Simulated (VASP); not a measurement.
# SrCuO3 (Pm-3m) in VASP: single point with LDA

Aim: the single point of SrCuO3 with LDA.

Program: VASP 6.6.1. These are calculated values, not measurements. Logs are shortened: lines on timing, memory, paths and dates and some standing lists are left out, and cuts for length are marked.

### 1 The cell of the first run

Symmetry: Pm-3m, No. 221, cubic system. Conventional cell: a = 3.838 Å, b = 3.838 Å, c = 3.838 Å, α = 90.00°, β = 90.00°, γ = 90.00°. Within 3.6 Å of Sr (site symmetry m-3m) lie 12 O at 2.71 Å and 8 Cu at 3.32 Å. Cu (site symmetry m-3m) has 6 O at 1.92 Å within 2.5 Å. O (site symmetry 4/mmm) has 2 Cu at 1.92 Å within 2.5 Å.

### 2 Single point, LDA

Input file INCAR:

```
SYSTEM = SrCuO3
  PREC = Accurate
  ENCUT = 600
  EDIFF = 1E-6
  ISMEAR = -1
  SIGMA = 0.1
  LREAL = .False.
  LASPH = .True.
  NELM = 120
  ALGO = Normal
  ISIF = 2
  LWAVE = .False.
  LCHARG = .False.
  GGA = CA
  NBANDS = 28
  GGA_COMPAT = .False.
```

Input file KPOINTS:

```
Automatic mesh
0
Gamma
  6 6 6
  0 0 0
```

Input file POSCAR:

```
SrCuO3
1.0
    3.8384010000      0.0000000000      0.0000000000
    0.0000000000      3.8384010000      0.0000000000
    0.0000000000      0.0000000000      3.8384010000
Sr Cu O
1 1 3
Direct
    0.5000000000      0.5000000000      0.5000000000
    0.0000000000      0.0000000000      0.0000000000
    0.5000000000      0.0000000000      0.0000000000
    0.0000000000      0.5000000000      0.0000000000
    0.0000000000      0.0000000000      0.5000000000
```

Potentials or basis: VASP PAW LDA potentials, release 64 (Sr_sv, Cu, O).

Launch:

```console
$ cat potpaw_LDA.64/Sr_sv/POTCAR potpaw_LDA.64/Cu/POTCAR potpaw_LDA.64/O/POTCAR > POTCAR
$ mpirun -np 1 vasp_std > vasp.out
```

OUTCAR:

```text
SYSTEM = SrCuO3
   PREC = Accurate
   ENCUT = 600
   EDIFF = 1E-6
   ISMEAR = -1
   LREAL = .False.
   LASPH = .True.
   NELM = 120
   ISIF = 2
   GGA = CA

 ion  position               nearest neighbor table
   1  0.500  0.500  0.500-   3 2.71   4 2.71   5 2.71   3 2.71   4 2.71   3 2.71   5 2.71   3 2.71
                             4 2.71   5 2.71   4 2.71   5 2.71   2 3.32   2 3.32   2 3.32   2 3.32
   2  0.000  0.000  0.000-   3 1.92   4 1.92   5 1.92   5 1.92   4 1.92   3 1.92   1 3.32   1 3.32
                             1 3.32   1 3.32   1 3.32   1 3.32   1 3.32   1 3.32
   3  0.500  0.000  0.000-   2 1.92   2 1.92   1 2.71   1 2.71   1 2.71   1 2.71
   4  0.000  0.500  0.000-   2 1.92   2 1.92   1 2.71   1 2.71   1 2.71   1 2.71
   5  0.000  0.000  0.500-   2 1.92   2 1.92   1 2.71   1 2.71   1 2.71   1 2.71

  LATTYP: Found a simple cubic cell.
 ALAT       =     3.8384010000

  Lattice vectors:

 A1 = (   3.8384010000,   0.0000000000,   0.0000000000)
 A2 = (   0.0000000000,   3.8384010000,   0.0000000000)
 A3 = (   0.0000000000,   0.0000000000,   3.8384010000)

Analysis of symmetry for initial positions (statically):
=====================================================================
 Subroutine PRICEL returns:
 Original cell was already a primitive cell.

 Routine SETGRP: Setting up the symmetry group for a
 simple cubic supercell.

 Subroutine GETGRP returns: Found 48 space group operations
 (whereof 48 operations were pure point group operations)
 out of a pool of 48 trial point group operations.

The static configuration has the point symmetry O_h .

Analysis of symmetry for dynamics (positions and initial velocities):
=====================================================================
 Subroutine PRICEL returns:
 Original cell was already a primitive cell.

 Routine SETGRP: Setting up the symmetry group for a
 simple cubic supercell.

 Subroutine GETGRP returns: Found 48 space group operations
 (whereof 48 operations were pure point group operations)
 out of a pool of 48 trial point group operations.

The dynamic configuration has the point symmetry O_h .

 Subroutine INISYM returns: Found 48 space group operations
 (whereof 48 operations are pure point group operations),
 and found     1 'primitive' translations

----------------------------------------------------------------------------------------

                                     Primitive cell

  volume of cell :      56.5524

  direct lattice vectors                    reciprocal lattice vectors
     3.838401000  0.000000000  0.000000000     0.260525151  0.000000000  0.000000000
     0.000000000  3.838401000  0.000000000     0.000000000  0.260525151  0.000000000
     0.000000000  0.000000000  3.838401000     0.000000000  0.000000000  0.260525151

  length of vectors
     3.838401000  3.838401000  3.838401000     0.260525151  0.260525151  0.260525151

  position of ions in fractional coordinates (direct lattice)
     0.500000000  0.500000000  0.500000000
     0.000000000  0.000000000  0.000000000
     0.500000000  0.000000000  0.000000000
     0.000000000  0.500000000  0.000000000
     0.000000000  0.000000000  0.500000000

  ion indices of the primitive-cell ions
   primitive index   ion index
                 1           1
                 2           2
                 3           3
                 4           4
                 5           5

----------------------------------------------------------------------------------------

 KPOINTS: Automatic mesh

Automatic generation of k-mesh.
 Grid dimensions read from file:
 generate k-points for:    6    6    6

 Generating k-lattice:

  Cartesian coordinates                     Fractional coordinates (reciprocal lattice)
     0.043420858  0.000000000  0.000000000     0.166666667  0.000000000  0.000000000
     0.000000000  0.043420858  0.000000000     0.000000000  0.166666667  0.000000000
     0.000000000  0.000000000  0.043420858     0.000000000  0.000000000  0.166666667

  Length of vectors
     0.043420858  0.043420858  0.043420858

  Shift w.r.t. Gamma in fractional coordinates (k-lattice)
     0.000000000  0.000000000  0.000000000

 Subroutine IBZKPT returns following result:
 ===========================================

 Found     20 irreducible k-points:

 Following reciprocal coordinates:
            Coordinates               Weight
  0.000000  0.000000  0.000000      1.000000
  0.166667  0.000000  0.000000      6.000000
  0.333333  0.000000  0.000000      6.000000
  0.500000  0.000000  0.000000      3.000000
  0.166667  0.166667  0.000000     12.000000
  0.333333  0.166667  0.000000     24.000000
[... 12 lines left out ...]
  0.500000  0.500000  0.333333      6.000000
  0.500000  0.500000  0.500000      1.000000
   k-points           NKPTS =     20   k-points in BZ     NKDIM =     20   number of bands    NBANDS=     28
   number of dos      NEDOS =    301   number of ions     NIONS =      5
   total plane-waves  NPLWV =  32768
   dimension x,y,z NGX =    32 NGY =   32 NGZ =   32
   dimension x,y,z NGXF=    64 NGYF=   64 NGZF=   64
   ions per type =               1   1   3
   NGX,Y,Z   is equivalent  to a cutoff of  13.86, 13.86, 13.86 a.u.
   NGXF,Y,Z  is equivalent  to a cutoff of  27.72, 27.72, 27.72 a.u.
 SYSTEM =  SrCuO3
   PREC   = accura    normal or accurate (medium, high low for compatibility)
   ISTART =      0    job   : 0-new  1-cont  2-samecut
   ICHARG =      2    charge: 1-file 2-atom 10-const
   ISPIN  =      1    spin polarized calculation?
   LNONCOLLINEAR =      F non collinear calculations
   LSORBIT =      F    spin-orbit coupling
   LASPH  =      T    aspherical Exc in radial PAW
   ENCUT  =  600.0 eV  44.10 Ry    6.64 a.u.   7.67  7.67  7.67*2*pi/ulx,y,z
   NELM   =    120;   NELMIN=  2; NELMDL= -5     # of ELM steps
   EDIFF  = 0.1E-05   stopping-criterion for ELM
   LREAL  =      F    real-space projection
   EDIFFG = 0.1E-04   stopping-criterion for IOM
   NSW    =      0    number of steps for IOM
   IBRION =     -1    ionic relax: 0-MD 1-quasi-New 2-CG
   NFREE  =      0    steps in history (QN), initial steepest desc. (CG)
   ISIF   =      2    stress and relaxation
   ISYM   =      2    0-nonsym 1-usesym 2-fastsym
   POTIM  = 0.5000    time-step for ionic-motion
   TEBEG  =    0.0;   TEEND  =   0.0 temperature during run
   PSTRESS=    0.0 pullay stress
   NELECT =      39.0000    total number of electrons
   NUPDOWN=      -1.0000    fix difference up-down
   EMIN   =  10.00;   EMAX   =-10.00  energy-range for DOS
   EFERMI =   0.00;   METHOD = LEGACY
   ISMEAR =    -1;   SIGMA  =   0.10  broadening in eV -4-tet -1-fermi 0-gaus
   EFERMI_NEDOS =   21; number of points for ismear=-14 and -15
   IALGO  =     38    algorithm
   IMIX   =      4    mixing-type and parameters
     AMIX     =   0.40;   BMIX     =  1.00
     AMIX_MAG =   1.60;   BMIX_MAG =  1.00
  volume/ion in A,a.u.               =      11.31        76.33
  Fermi-wavevector in a.u.,A,eV,Ry     =   1.446370  2.733243 28.463193  2.091986
  Thomas-Fermi vector in A             =   2.564446
   LORBIT       =      0    0 simple, 1 ext, 2 COOP (PROOUT), +10 PAW based schemes
   GGA     = CA    functional components
   LHFCALC =     F    Hartree Fock is set to
   AEXX    =    0.0000 exact exchange contribution
   IVDW    =     0    specifies the selected vdW correction
   LEPSILON=     F    determine dielectric tensor
   LRPA    =     F    only Hartree local field effects (RPA)
 non-spin polarized calculation
  energy-cutoff  :      600.00
  volume of cell :       56.55
 maximum number of plane-waves:      1924
 NGX is ok and might be reduce to    32
   NGX = 15   NGY = 15   NGZ = 15

 number of electron      38.9999999 magnetization

 Free energy of the ion-electron system (eV)
  ---------------------------------------------------
  ext. energy  EPLUGINS =         0.00000000
  ---------------------------------------------------
  free energy    TOTEN  =       -30.96433201 eV

  energy without entropy =      -30.83013760  energy(sigma->0) =      -30.89723480

 E-fermi :   2.9391     XC(G=0): -11.9572

 val. band max:        2.9363286393   @ k =   0.5000   0.3333   0.3333
 cond. band min:       2.9548082350   @ k =   0.3333   0.1667   0.1667
 fundamental gap:      0.0184795958
 Fermi energy:         2.9391018067

 k-point     1 :       0.0000    0.0000    0.0000
  band No.  band energies     occupation
      1     -28.8274      2.00000
      2     -14.7753      2.00000
      3     -13.0246      2.00000
      4     -13.0246      2.00000
      5     -10.9524      2.00000
      6     -10.9524      2.00000
[... 20 lines left out ...]
     27      11.4851      0.00000
     28      12.3858      0.00000

 k-point     2 :       0.1667    0.0000    0.0000
  band No.  band energies     occupation
      1     -28.8192      2.00000
      2     -14.7607      2.00000
      3     -13.1695      2.00000
      4     -13.0126      2.00000
      5     -10.9327      2.00000
      6     -10.9327      2.00000
[... 20 lines left out ...]
     27      11.8816      0.00000
     28      12.8718      0.00000

 k-point     3 :       0.3333    0.0000    0.0000
  band No.  band energies     occupation
      1     -28.8028      2.00000
      2     -14.7591      2.00000
      3     -13.3561      2.00000
      4     -12.9886      2.00000
      5     -10.8928      2.00000
      6     -10.8928      2.00000
[... 20 lines left out ...]
     27      12.7137      0.00000
     28      14.0545      0.00000

 k-point     4 :       0.5000    0.0000    0.0000
  band No.  band energies     occupation
      1     -28.7945      2.00000
      2     -14.7746      2.00000
      3     -13.4075      2.00000
      4     -12.9764      2.00000
      5     -10.8725      2.00000
      6     -10.8725      2.00000
[... 20 lines left out ...]
     27      13.2262      0.00000
     28      15.3178      0.00000

 k-point     5 :       0.1667    0.1667    0.0000
  band No.  band energies     occupation
      1     -28.8113      2.00000
      2     -14.7189      2.00000
      3     -13.2496      2.00000
      4     -13.0632      2.00000
      5     -10.9133      2.00000
      6     -10.8316      2.00000
[... 20 lines left out ...]
     27      12.1894      0.00000
     28      13.3382      0.00000

 k-point     6 :       0.3333    0.1667    0.0000
  band No.  band energies     occupation
      1     -28.7955      2.00000
      2     -14.6533      2.00000
      3     -13.4419      2.00000
      4     -13.0517      2.00000
      5     -10.8739      2.00000
      6     -10.8038      2.00000
[... 339 lines left out ...]
      5     -11.0368      2.00000
      6     -11.0368      2.00000
[... 20 lines left out ...]
     27      14.7861      0.00000
     28      15.4021      0.00000

 k-point    18 :       0.5000    0.3333    0.3333
  band No.  band energies     occupation
      1     -28.7543      2.00000
      2     -13.8242      2.00000
      3     -13.5405      2.00000
      4     -13.2717      2.00000
      5     -11.1770      2.00000
      6     -10.9602      2.00000
[... 20 lines left out ...]
     27      14.7197      0.00000
     28      16.2663      0.00000

 k-point    19 :       0.5000    0.5000    0.3333
  band No.  band energies     occupation
      1     -28.7479      2.00000
      2     -13.4881      2.00000
      3     -13.4881      2.00000
      4     -13.4524      2.00000
      5     -11.1621      2.00000
      6     -11.0910      2.00000
[... 20 lines left out ...]
     27      14.4675      0.00000
     28      17.3247      0.00000

 k-point    20 :       0.5000    0.5000    0.5000
  band No.  band energies     occupation
      1     -28.7417      2.00000
      2     -13.3635      2.00000
      3     -13.3635      2.00000
      4     -13.3635      2.00000
      5     -11.2748      2.00000
      6     -11.2748      2.00000
[... 20 lines left out ...]
     27      14.1359      0.00000
     28      17.5819      0.00000

------------------------ aborting loop because EDIFF is reached ----------------------------------------

  FORCE on cell =-STRESS in cart. coord.  units (eV):
  Direction    XX          YY          ZZ          XY          YZ          ZX
  --------------------------------------------------------------------------------------
  -------------------------------------------------------------------------------------
  Total       -2.3946514     -2.3946514     -2.3946514      0.0000000     -0.0000000      0.0000000
  in kB      -67.8425024    -67.8425024    -67.8425024      0.0000000     -0.0000000      0.0000000
  external PRESSURE =     -67.8425024 kB  Pullay stress =       0.0000000 kB

 VOLUME and BASIS-vectors are now :
 -----------------------------------------------------------------------------
  energy-cutoff  :      600.00
  volume of cell :       56.55
      direct lattice vectors                 reciprocal lattice vectors
     3.838401000  0.000000000  0.000000000     0.260525151  0.000000000  0.000000000
     0.000000000  3.838401000  0.000000000     0.000000000  0.260525151  0.000000000
     0.000000000  0.000000000  3.838401000     0.000000000  0.000000000  0.260525151

 POSITION                                       TOTAL-FORCE (eV/Angst)
 -----------------------------------------------------------------------------------
      1.91920      1.91920      1.91920         0.000000      0.000000      0.000000
      0.00000      0.00000      0.00000         0.000000      0.000000      0.000000
      1.91920      0.00000      0.00000         0.000000      0.000000      0.000000
      0.00000      1.91920      0.00000         0.000000      0.000000      0.000000
      0.00000      0.00000      1.91920         0.000000      0.000000      0.000000
 -----------------------------------------------------------------------------------
    total drift:                                0.000000      0.000000     -0.000000

  FREE ENERGIE OF THE ION-ELECTRON SYSTEM (eV)
  ---------------------------------------------------
  free  energy   TOTEN  =       -30.9643320097 eV

  energy  without entropy=      -30.8301375961  energy(sigma->0) =      -30.89723480
```

Wall time 55 s (1 thread of Intel Xeon (Emerald Rapids), shared host); peak memory 0.18 GiB.

What came out:

| Property | Result |
| --- | --- |
| Free energy | -30.9643 eV |
| Pressure | -6.8 GPa |
| Band gap on the k mesh | zero (an odd number of electrons rules out a gap without spin polarisation) |

Levels at points of the mesh, in eV from the Fermi level:
| k point | band 17 | band 18 | band 19 | band 20 | band 21 | band 22 |
| --- | --- | --- | --- | --- | --- | --- |
| (0.00, 0.00, 0.00) | -1.00 | -1.00 | -0.37 | -0.37 | -0.37 | 5.88 |
| (0.50, 0.00, 0.00) | -0.90 | -0.90 | -0.38 | -0.38 | -0.01 | 7.83 |
| (0.50, 0.50, 0.00) | -1.30 | -0.74 | -0.74 | 0.08 | 2.22 | 8.62 |
| (0.50, 0.50, 0.50) | 0.17 | 0.17 | 0.17 | 2.23 | 2.23 | 7.51 |

Caveat: the cell stands under tension; an odd number of electrons without spin polarisation forces a metal; a magnetic or distorted state may lie lower; semilocal functionals often make such compounds metallic where correlation or magnetic order opens a gap, which also shifts bond lengths.
